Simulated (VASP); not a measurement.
# MgReO4 (Cmmm) in VASP: further runs

Runs on MgReO4. Level: r2SCAN. Tasks: single point.

All numbers are computed with VASP 6.6.1; they aren't measurements. Logs are shortened: lines on timing, memory, paths and dates and some standing lists are left out, and cuts for length are marked.

## 1. The cell of the first run

The structure is orthorhombic, space group Cmmm (No. 65). The conventional cell has a = 6.523 Å, b = 6.727 Å, c = 3.104 Å, α = 90.00°, β = 90.00°, γ = 90.00°. Mg (site symmetry mmm) has 6 O at 2.10 Å within 2.8 Å. Within 2.5 Å of Re (site symmetry mmm) lie 6 O at 1.85 to 2.00 Å. O (site symmetry 2mm) has 1 Re at 1.85 Å and 2 Mg at 2.10 Å within 2.5 Å. O (site symmetry m2m) has 2 Re at 2.00 Å and 1 Mg at 2.10 Å and 5 O at 2.53 to 2.72 Å within 2.8 Å.

## 2. Single point, r2SCAN

Input file POSCAR:

```
MgReO4
1.0
    3.2615590000     -3.3636000000      0.0000000000
    3.2615590000      3.3636000000      0.0000000000
    0.0000000000      0.0000000000      3.1035690000
Mg Re O
1 1 4
Direct
    0.0000000000      0.0000000000      0.0000000000
    0.5000000000      0.5000000000      0.5000000000
    0.2167730000      0.2167730000      0.5000000000
    0.6880160000      0.3119840000      0.0000000000
    0.3119840000      0.6880160000      0.0000000000
    0.7832270000      0.7832270000      0.5000000000
```

Input file INCAR.step1:

```
PREC = Accurate
ENCUT = 520
ISMEAR = 0
SIGMA = 0.5
LREAL = False
LASPH = True
NELM = 100
NBANDS = 26
GGA = PE
ALGO = Normal
EDIFF = 1E-4
LWAVE = True
LCHARG = False
```

Input file INCAR.step2:

```
PREC = Accurate
ENCUT = 520
EDIFF = 1E-6
ISMEAR = 0
SIGMA = 0.5
LREAL = False
LASPH = True
NELM = 100
ALGO = Normal
ISIF = 2
LWAVE = False
LCHARG = False
METAGGA = R2SCAN
LMIXTAU = True
NBANDS = 26
ISTART = 1
```

Input file KPOINTS:

```
Automatic mesh
0
Gamma
  5 5 7
```

Potentials or basis: VASP PAW PBE potentials, release 64 (Mg, Re, O).

Command:

```
$ cat potpaw_PBE.64/Mg/POTCAR potpaw_PBE.64/Re/POTCAR potpaw_PBE.64/O/POTCAR > POTCAR
$ cp INCAR.step1 INCAR
$ mpirun -np 1 vasp_std > vasp.out
$ cp INCAR.step2 INCAR
$ mpirun -np 1 vasp_std > vasp.out
```

OUTCAR:

```text
PREC = Accurate
   ENCUT = 520
   EDIFF = 1E-6
   ISMEAR = 0
   LREAL = False
   LASPH = True
   NELM = 100
   ISIF = 2
   METAGGA = R2SCAN
   ISTART = 1

 ion  position               nearest neighbor table
   1  0.000  0.000  0.000-   4 2.10   5 2.10   3 2.10   6 2.10   3 2.10   6 2.10
   2  0.500  0.500  0.500-   3 1.85   6 1.85   5 2.00   4 2.00   4 2.00   5 2.00
   3  0.217  0.217  0.500-   2 1.85   1 2.10   1 2.10
   4  0.688  0.312  0.000-   2 2.00   2 2.00   1 2.10
   5  0.312  0.688  0.000-   2 2.00   2 2.00   1 2.10
   6  0.783  0.783  0.500-   2 1.85   1 2.10   1 2.10

  LATTYP: Found a base centered orthorhombic cell.
 ALAT       =     6.5231180000
 B/A-ratio  =     1.0312859586
 C/A-ratio  =     0.4757799874

  Lattice vectors:

 A1 = (   3.2615590000,  -3.3636000000,   0.0000000000)
 A2 = (   3.2615590000,   3.3636000000,   0.0000000000)
 A3 = (   0.0000000000,   0.0000000000,   3.1035690000)

Analysis of symmetry for initial positions (statically):
=====================================================================
 Subroutine PRICEL returns:
 Original cell was already a primitive cell.

 Routine SETGRP: Setting up the symmetry group for a
 base centered orthorhombic supercell.

 Subroutine GETGRP returns: Found  8 space group operations
 (whereof  8 operations were pure point group operations)
 out of a pool of  8 trial point group operations.

The static configuration has the point symmetry D_2h.

Analysis of symmetry for dynamics (positions and initial velocities):
=====================================================================
 Subroutine PRICEL returns:
 Original cell was already a primitive cell.

 Routine SETGRP: Setting up the symmetry group for a
 base centered orthorhombic supercell.

 Subroutine GETGRP returns: Found  8 space group operations
 (whereof  8 operations were pure point group operations)
 out of a pool of  8 trial point group operations.

The dynamic configuration has the point symmetry D_2h.

 Subroutine INISYM returns: Found  8 space group operations
 (whereof  8 operations are pure point group operations),
 and found     1 'primitive' translations

----------------------------------------------------------------------------------------

                                     Primitive cell

  volume of cell :      68.0959

  direct lattice vectors                    reciprocal lattice vectors
     3.261559000 -3.363600000  0.000000000     0.153300921 -0.148650256  0.000000000
     3.261559000  3.363600000  0.000000000     0.153300921  0.148650256  0.000000000
     0.000000000  0.000000000  3.103569000     0.000000000  0.000000000  0.322209688

  length of vectors
     4.685250481  4.685250481  3.103569000     0.213537048  0.213537048  0.322209688

  position of ions in fractional coordinates (direct lattice)
     0.000000000  0.000000000  0.000000000
     0.500000000  0.500000000  0.500000000
     0.216773000  0.216773000  0.500000000
     0.688016000  0.311984000  0.000000000
     0.311984000  0.688016000  0.000000000
     0.783227000  0.783227000  0.500000000

  ion indices of the primitive-cell ions
   primitive index   ion index
                 1           1
                 2           2
                 3           3
                 4           4
                 5           5
                 6           6

----------------------------------------------------------------------------------------

 KPOINTS: Automatic mesh

Automatic generation of k-mesh.
 Grid dimensions read from file:
 generate k-points for:    5    5    7

 Generating k-lattice:

  Cartesian coordinates                     Fractional coordinates (reciprocal lattice)
     0.030660184 -0.029730051  0.000000000     0.200000000 -0.000000000  0.000000000
     0.030660184  0.029730051  0.000000000    -0.000000000  0.200000000  0.000000000
     0.000000000  0.000000000  0.046029955     0.000000000  0.000000000  0.142857143

  Length of vectors
     0.042707410  0.042707410  0.046029955

  Shift w.r.t. Gamma in fractional coordinates (k-lattice)
     0.000000000  0.000000000  0.000000000

 Subroutine IBZKPT returns following result:
 ===========================================

 Found     36 irreducible k-points:

 Following reciprocal coordinates:
            Coordinates               Weight
  0.000000  0.000000  0.000000      1.000000
  0.200000  0.000000  0.000000      4.000000
  0.400000  0.000000  0.000000      4.000000
  0.200000  0.200000  0.000000      2.000000
  0.400000  0.200000  0.000000      4.000000
 -0.400000  0.200000  0.000000      4.000000
[... 16 lines left out ...]
  0.400000  0.200000  0.285714      8.000000
 -0.400000  0.200000  0.285714      8.000000
 [... further k-points ...]
   k-points           NKPTS =     36   k-points in BZ     NKDIM =     36   number of bands    NBANDS=     26
   number of dos      NEDOS =    301   number of ions     NIONS =      6
   total plane-waves  NPLWV =  31104
   dimension x,y,z NGX =    36 NGY =   36 NGZ =   24
   dimension x,y,z NGXF=    72 NGYF=   72 NGZF=   48
   ions per type =               1   1   4
   NGX,Y,Z   is equivalent  to a cutoff of  12.77, 12.77, 12.86 a.u.
   NGXF,Y,Z  is equivalent  to a cutoff of  25.55, 25.55, 25.71 a.u.
 SYSTEM =  unknown system
   PREC   = accura    normal or accurate (medium, high low for compatibility)
   ISTART =      1    job   : 0-new  1-cont  2-samecut
   ICHARG =      0    charge: 1-file 2-atom 10-const
   ISPIN  =      1    spin polarized calculation?
   LNONCOLLINEAR =      F non collinear calculations
   LSORBIT =      F    spin-orbit coupling
   LASPH  =      T    aspherical Exc in radial PAW
   ENCUT  =  520.0 eV  38.22 Ry    6.18 a.u.   8.71  8.71  5.77*2*pi/ulx,y,z
   NELM   =    100;   NELMIN=  2; NELMDL=  0     # of ELM steps
   EDIFF  = 0.1E-05   stopping-criterion for ELM
   LREAL  =      F    real-space projection
[... 7 lines left out ...]
   TEBEG  =    0.0;   TEEND  =   0.0 temperature during run
   PSTRESS=    0.0 pullay stress
   NELECT =      33.0000    total number of electrons
   NUPDOWN=      -1.0000    fix difference up-down
   EMIN   =  10.00;   EMAX   =-10.00  energy-range for DOS
   EFERMI =   0.00;   METHOD = LEGACY
   ISMEAR =     0;   SIGMA  =   0.50  broadening in eV -4-tet -1-fermi 0-gaus
   EFERMI_NEDOS =   21; number of points for ismear=-14 and -15
   IALGO  =     38    algorithm
   IMIX   =      4    mixing-type and parameters
     AMIX     =   0.40;   BMIX     =  1.00
     AMIX_MAG =   1.60;   BMIX_MAG =  1.00
  volume/ion in A,a.u.               =      11.35        76.59
  Fermi-wavevector in a.u.,A,eV,Ry     =   1.285896  2.429991 22.497618  1.653528
  Thomas-Fermi vector in A             =   2.418003
   LORBIT       =      0    0 simple, 1 ext, 2 COOP (PROOUT), +10 PAW based schemes
   METAGGA = R2SCAN    functional components
   LHFCALC =     F    Hartree Fock is set to
   AEXX    =    0.0000 exact exchange contribution
   IVDW    =     0    specifies the selected vdW correction
   LEPSILON=     F    determine dielectric tensor
   LRPA    =     F    only Hartree local field effects (RPA)
 non-spin polarized calculation
 Gauss-broadening in eV      SIGMA  =   0.50
  energy-cutoff  :      520.00
  volume of cell :       68.10
 maximum number of plane-waves:      1848
   NGX = 17   NGY = 17   NGZ = 11

 number of electron      33.0000007 magnetization

 Free energy of the ion-electron system (eV)
  ---------------------------------------------------
  ext. energy  EPLUGINS =         0.00000000
  ---------------------------------------------------
  free energy    TOTEN  =       -92.80961005 eV

  energy without entropy =      -92.58278346  energy(sigma->0) =      -92.69619676

 E-fermi :   3.1294     XC(G=0): -11.3463

 val. band max:        3.1246585346   @ k =   0.2000   0.0000   0.1429
 cond. band min:       3.1419364559   @ k =   0.2000   0.2000   0.1429
 fundamental gap:      0.0172779214
 Fermi energy:         3.1294433936

 k-point     1 :       0.0000    0.0000    0.0000
  band No.  band energies     occupation
      1     -17.7983      2.00000
      2     -16.6351      2.00000
      3     -15.9615      2.00000
      4     -15.7002      2.00000
      5      -4.8062      2.00000
      6      -4.0182      2.00000
[... 18 lines left out ...]
     25      14.7609      0.00000
     26      16.0947      0.00000

 k-point     2 :       0.2000    0.0000    0.0000
  band No.  band energies     occupation
      1     -17.7130      2.00000
      2     -16.6584      2.00000
      3     -16.0049      2.00000
      4     -15.7602      2.00000
      5      -4.6074      2.00000
      6      -4.0284      2.00000
[... 18 lines left out ...]
     25      14.8821      0.00000
     26      16.0701      0.00000

 k-point     3 :       0.4000    0.0000    0.0000
  band No.  band energies     occupation
      1     -17.5499      2.00000
      2     -16.6501      2.00000
      3     -16.2563      2.00000
      4     -15.7443      2.00000
      5      -4.5528      2.00000
      6      -4.0453      2.00000
[... 18 lines left out ...]
     25      15.0530      0.00000
     26      15.8403      0.00000

 k-point     4 :       0.2000    0.2000    0.0000
  band No.  band energies     occupation
      1     -17.6329      2.00000
      2     -16.6085      2.00000
      3     -16.0013      2.00000
      4     -15.9477      2.00000
      5      -4.5549      2.00000
      6      -4.0349      2.00000
[... 18 lines left out ...]
     25      15.1201      0.00000
     26      16.5509      0.00000

 k-point     5 :       0.4000    0.2000    0.0000
  band No.  band energies     occupation
      1     -17.4961      2.00000
      2     -16.7040      2.00000
      3     -16.1654      2.00000
      4     -15.8489      2.00000
      5      -4.6514      2.00000
      6      -4.0503      2.00000
[... 18 lines left out ...]
     25      15.3448      0.00000
     26      16.5615      0.00000

 k-point     6 :      -0.4000    0.2000    0.0000
  band No.  band energies     occupation
      1     -17.4962      2.00000
      2     -16.8376      2.00000
      3     -16.0778      2.00000
      4     -15.7651      2.00000
      5      -4.6904      2.00000
      6      -4.0530      2.00000
[... 427 lines left out ...]
 k-point    21 :       0.4000    0.0000    0.2857
  band No.  band energies     occupation
      1     -16.9418      2.00000
      2     -16.5303      2.00000
      3     -16.4664      2.00000
      4     -15.7988      2.00000
      5      -3.6281      2.00000
      6      -3.4872      2.00000
[... 18 lines left out ...]
     25      15.7857      0.00000
     26      15.9993      0.00000

 k-point    22 :       0.2000    0.2000    0.2857
  band No.  band energies     occupation
      1     -17.0065      2.00000
      2     -16.4700      2.00000
      3     -16.4612      2.00000
      4     -15.7954      2.00000
      5      -3.6615      2.00000
      6      -3.4796      2.00000
[... 18 lines left out ...]
     25      15.7466      0.00000
     26      16.1035      0.00000

 k-point    23 :       0.4000    0.2000    0.2857
  band No.  band energies     occupation
      1     -16.8711      2.00000
      2     -16.5622      2.00000
      3     -16.4877      2.00000
      4     -15.8179      2.00000
      5      -3.7859      2.00000
      6      -3.4754      2.00000
[... 18 lines left out ...]
     25      15.7503      0.00000
     26      16.2813      0.00000

 k-point    24 :      -0.4000    0.2000    0.2857
  band No.  band energies     occupation
      1     -16.9406      2.00000
      2     -16.5956      2.00000
      3     -16.4594      2.00000
      4     -15.7102      2.00000
      5      -4.1857      2.00000
      6      -3.4730      2.00000
[... 18 lines left out ...]
     25      15.5322      0.00000
     26      16.0321      0.00000

 [... further k-points ...]

------------------------ aborting loop because EDIFF is reached ----------------------------------------

  FORCE on cell =-STRESS in cart. coord.  units (eV):
  Direction    XX          YY          ZZ          XY          YZ          ZX
  --------------------------------------------------------------------------------------
  -------------------------------------------------------------------------------------
  Total       -3.9020602     -2.1328580     -3.5878417     -0.0000000      0.0000000      0.0000000
  in kB      -91.8086425    -50.1824132    -84.4156318     -0.0000000      0.0000000      0.0000000
  external PRESSURE =     -75.4688958 kB  Pullay stress =       0.0000000 kB

 VOLUME and BASIS-vectors are now :
 -----------------------------------------------------------------------------
  energy-cutoff  :      520.00
  volume of cell :       68.10
      direct lattice vectors                 reciprocal lattice vectors
     3.261559000 -3.363600000  0.000000000     0.153300921 -0.148650256  0.000000000
     3.261559000  3.363600000  0.000000000     0.153300921  0.148650256  0.000000000
     0.000000000  0.000000000  3.103569000     0.000000000  0.000000000  0.322209688

 POSITION                                       TOTAL-FORCE (eV/Angst)
 -----------------------------------------------------------------------------------
      0.00000      0.00000      0.00000         0.000000      0.000000      0.000000
      3.26156      0.00000      1.55178         0.000000      0.000000      0.000000
      1.41404      0.00000      1.55178         0.425855      0.000000      0.000000
      3.26156     -1.26482      0.00000         0.000000      0.250671      0.000000
      3.26156      1.26482      0.00000         0.000000     -0.250671     -0.000000
      5.10908      0.00000      1.55178        -0.425855      0.000000      0.000000
 -----------------------------------------------------------------------------------
    total drift:                                0.000000      0.000000     -0.000000

  FREE ENERGIE OF THE ION-ELECTRON SYSTEM (eV)
  ---------------------------------------------------
  free  energy   TOTEN  =       -92.8096100461 eV

  energy  without entropy=      -92.5827834643  energy(sigma->0) =      -92.69619676
```

It took 73 s on 1 thread of Intel Xeon 6975P-C (Granite Rapids), shared host; peak memory 0.22 GiB.

What came out:

* Free energy: -92.8096 eV
* Pressure: -7.5 GPa
* Largest force: 0.426 eV/Å
* Band gap on the k mesh: zero (an odd number of electrons rules out a gap without spin polarisation)

Forces in eV/Å, atoms in the order of the input:
```
Mg   0.000  0.000  0.000
Re   0.000  0.000  0.000
O    0.426  0.000  0.000
O    0.000  0.251  0.000
O    0.000 -0.251  0.000
O   -0.426  0.000  0.000
```

Caveat: the cell stands under tension; so wide a smearing shifts energies and pressures; the PAW data sets were made with another functional, which shifts forces and pressure a little; spin-orbit coupling is left out, which moves the levels of the heavy elements; an odd number of electrons without spin polarisation forces a metal; a magnetic or distorted state may lie lower.

## 3. Single point, r2SCAN

POSCAR is that of step 2.

Input file INCAR.step1:

```
SYSTEM = MgReO4
ALGO     = Normal         ! electronic algorithm
EDIFF    = 1E-4           ! SCF threshold, eV
ENCUT    = 520            ! plane-wave cutoff, eV
GGA      = PE             ! functional
ISMEAR   = 0              ! smearing method
LASPH    = .TRUE.         ! aspherical terms in the spheres
LCHARG   = .FALSE.        ! write CHGCAR
LREAL    = .FALSE.        ! projectors in reciprocal space
LWAVE    = .TRUE.         ! write WAVECAR
NBANDS   = 26             ! bands
NELM     = 80             ! most SCF steps
PREC     = Accurate       ! precision mode
SIGMA    = 0.3            ! smearing width, eV
```

Input file INCAR.step2:

```
SYSTEM = MgReO4
ALGO     = Normal         ! electronic algorithm
EDIFF    = 1E-6           ! SCF threshold, eV
ENCUT    = 520            ! plane-wave cutoff, eV
ISIF     = 2              ! what is computed and relaxed
ISMEAR   = 0              ! smearing method
ISTART   = 1            
LASPH    = .TRUE.         ! aspherical terms in the spheres
LCHARG   = .FALSE.        ! write CHGCAR
LMIXTAU  = .TRUE.       
LREAL    = .FALSE.        ! projectors in reciprocal space
LWAVE    = .FALSE.        ! write WAVECAR
METAGGA  = R2SCAN         ! meta-GGA
NBANDS   = 26             ! bands
NELM     = 80             ! most SCF steps
PREC     = Accurate       ! precision mode
SIGMA    = 0.3            ! smearing width, eV
```

Input file KPOINTS:

```
k-points
0
G
  5 5 7
  0 0 0
```

Potentials or basis: VASP PAW PBE potentials, release 64 (Mg, Re, O).

Command:

```
$ cat potpaw_PBE.64/Mg/POTCAR potpaw_PBE.64/Re/POTCAR potpaw_PBE.64/O/POTCAR > POTCAR
$ cp INCAR.step1 INCAR
$ mpirun -np 1 vasp_std > vasp.out
$ cp INCAR.step2 INCAR
$ mpirun -np 1 vasp_std > vasp.out
```

It took 82 s on 1 thread of Intel Xeon 6975P-C (Granite Rapids), shared host; peak memory 0.22 GiB.

It converged, with:

```yaml
Free_energy: -92.7281 eV
Pressure: -7.6 GPa
Largest_force: 0.429 eV/Å
Band_gap_on_the_k_mesh: zero (an odd number of electrons rules out a gap without spin polarisation)
```

Forces in eV/Å, atoms in the order of the input:
```
Mg   0.000  0.000  0.000
Re   0.000  0.000  0.000
O    0.429  0.000  0.000
O    0.000  0.343  0.000
O    0.000 -0.343  0.000
O   -0.429  0.000  0.000
```

Stress tensor (GPa, compression positive):
```
-9.22  0.00  0.00
 0.00 -5.50  0.00
 0.00  0.00 -8.17
```

Levels at points of the mesh, in eV from the Fermi level:
| k point | band 14 | band 15 | band 16 | band 17 | band 18 | band 19 | band 20 | band 21 |
| --- | --- | --- | --- | --- | --- | --- | --- | --- |
| (0.00, 0.00, 0.00) | -2.07 | -2.00 | -1.42 | -0.63 | 1.15 | 1.66 | 5.36 | 5.63 |

Caveat: the cell stands under tension; so wide a smearing shifts energies and pressures; the PAW data sets were made with another functional, which shifts forces and pressure a little; spin-orbit coupling is left out, which moves the levels of the heavy elements; an odd number of electrons without spin polarisation forces a metal; a magnetic or distorted state may lie lower.

[end of part 1 of 2]
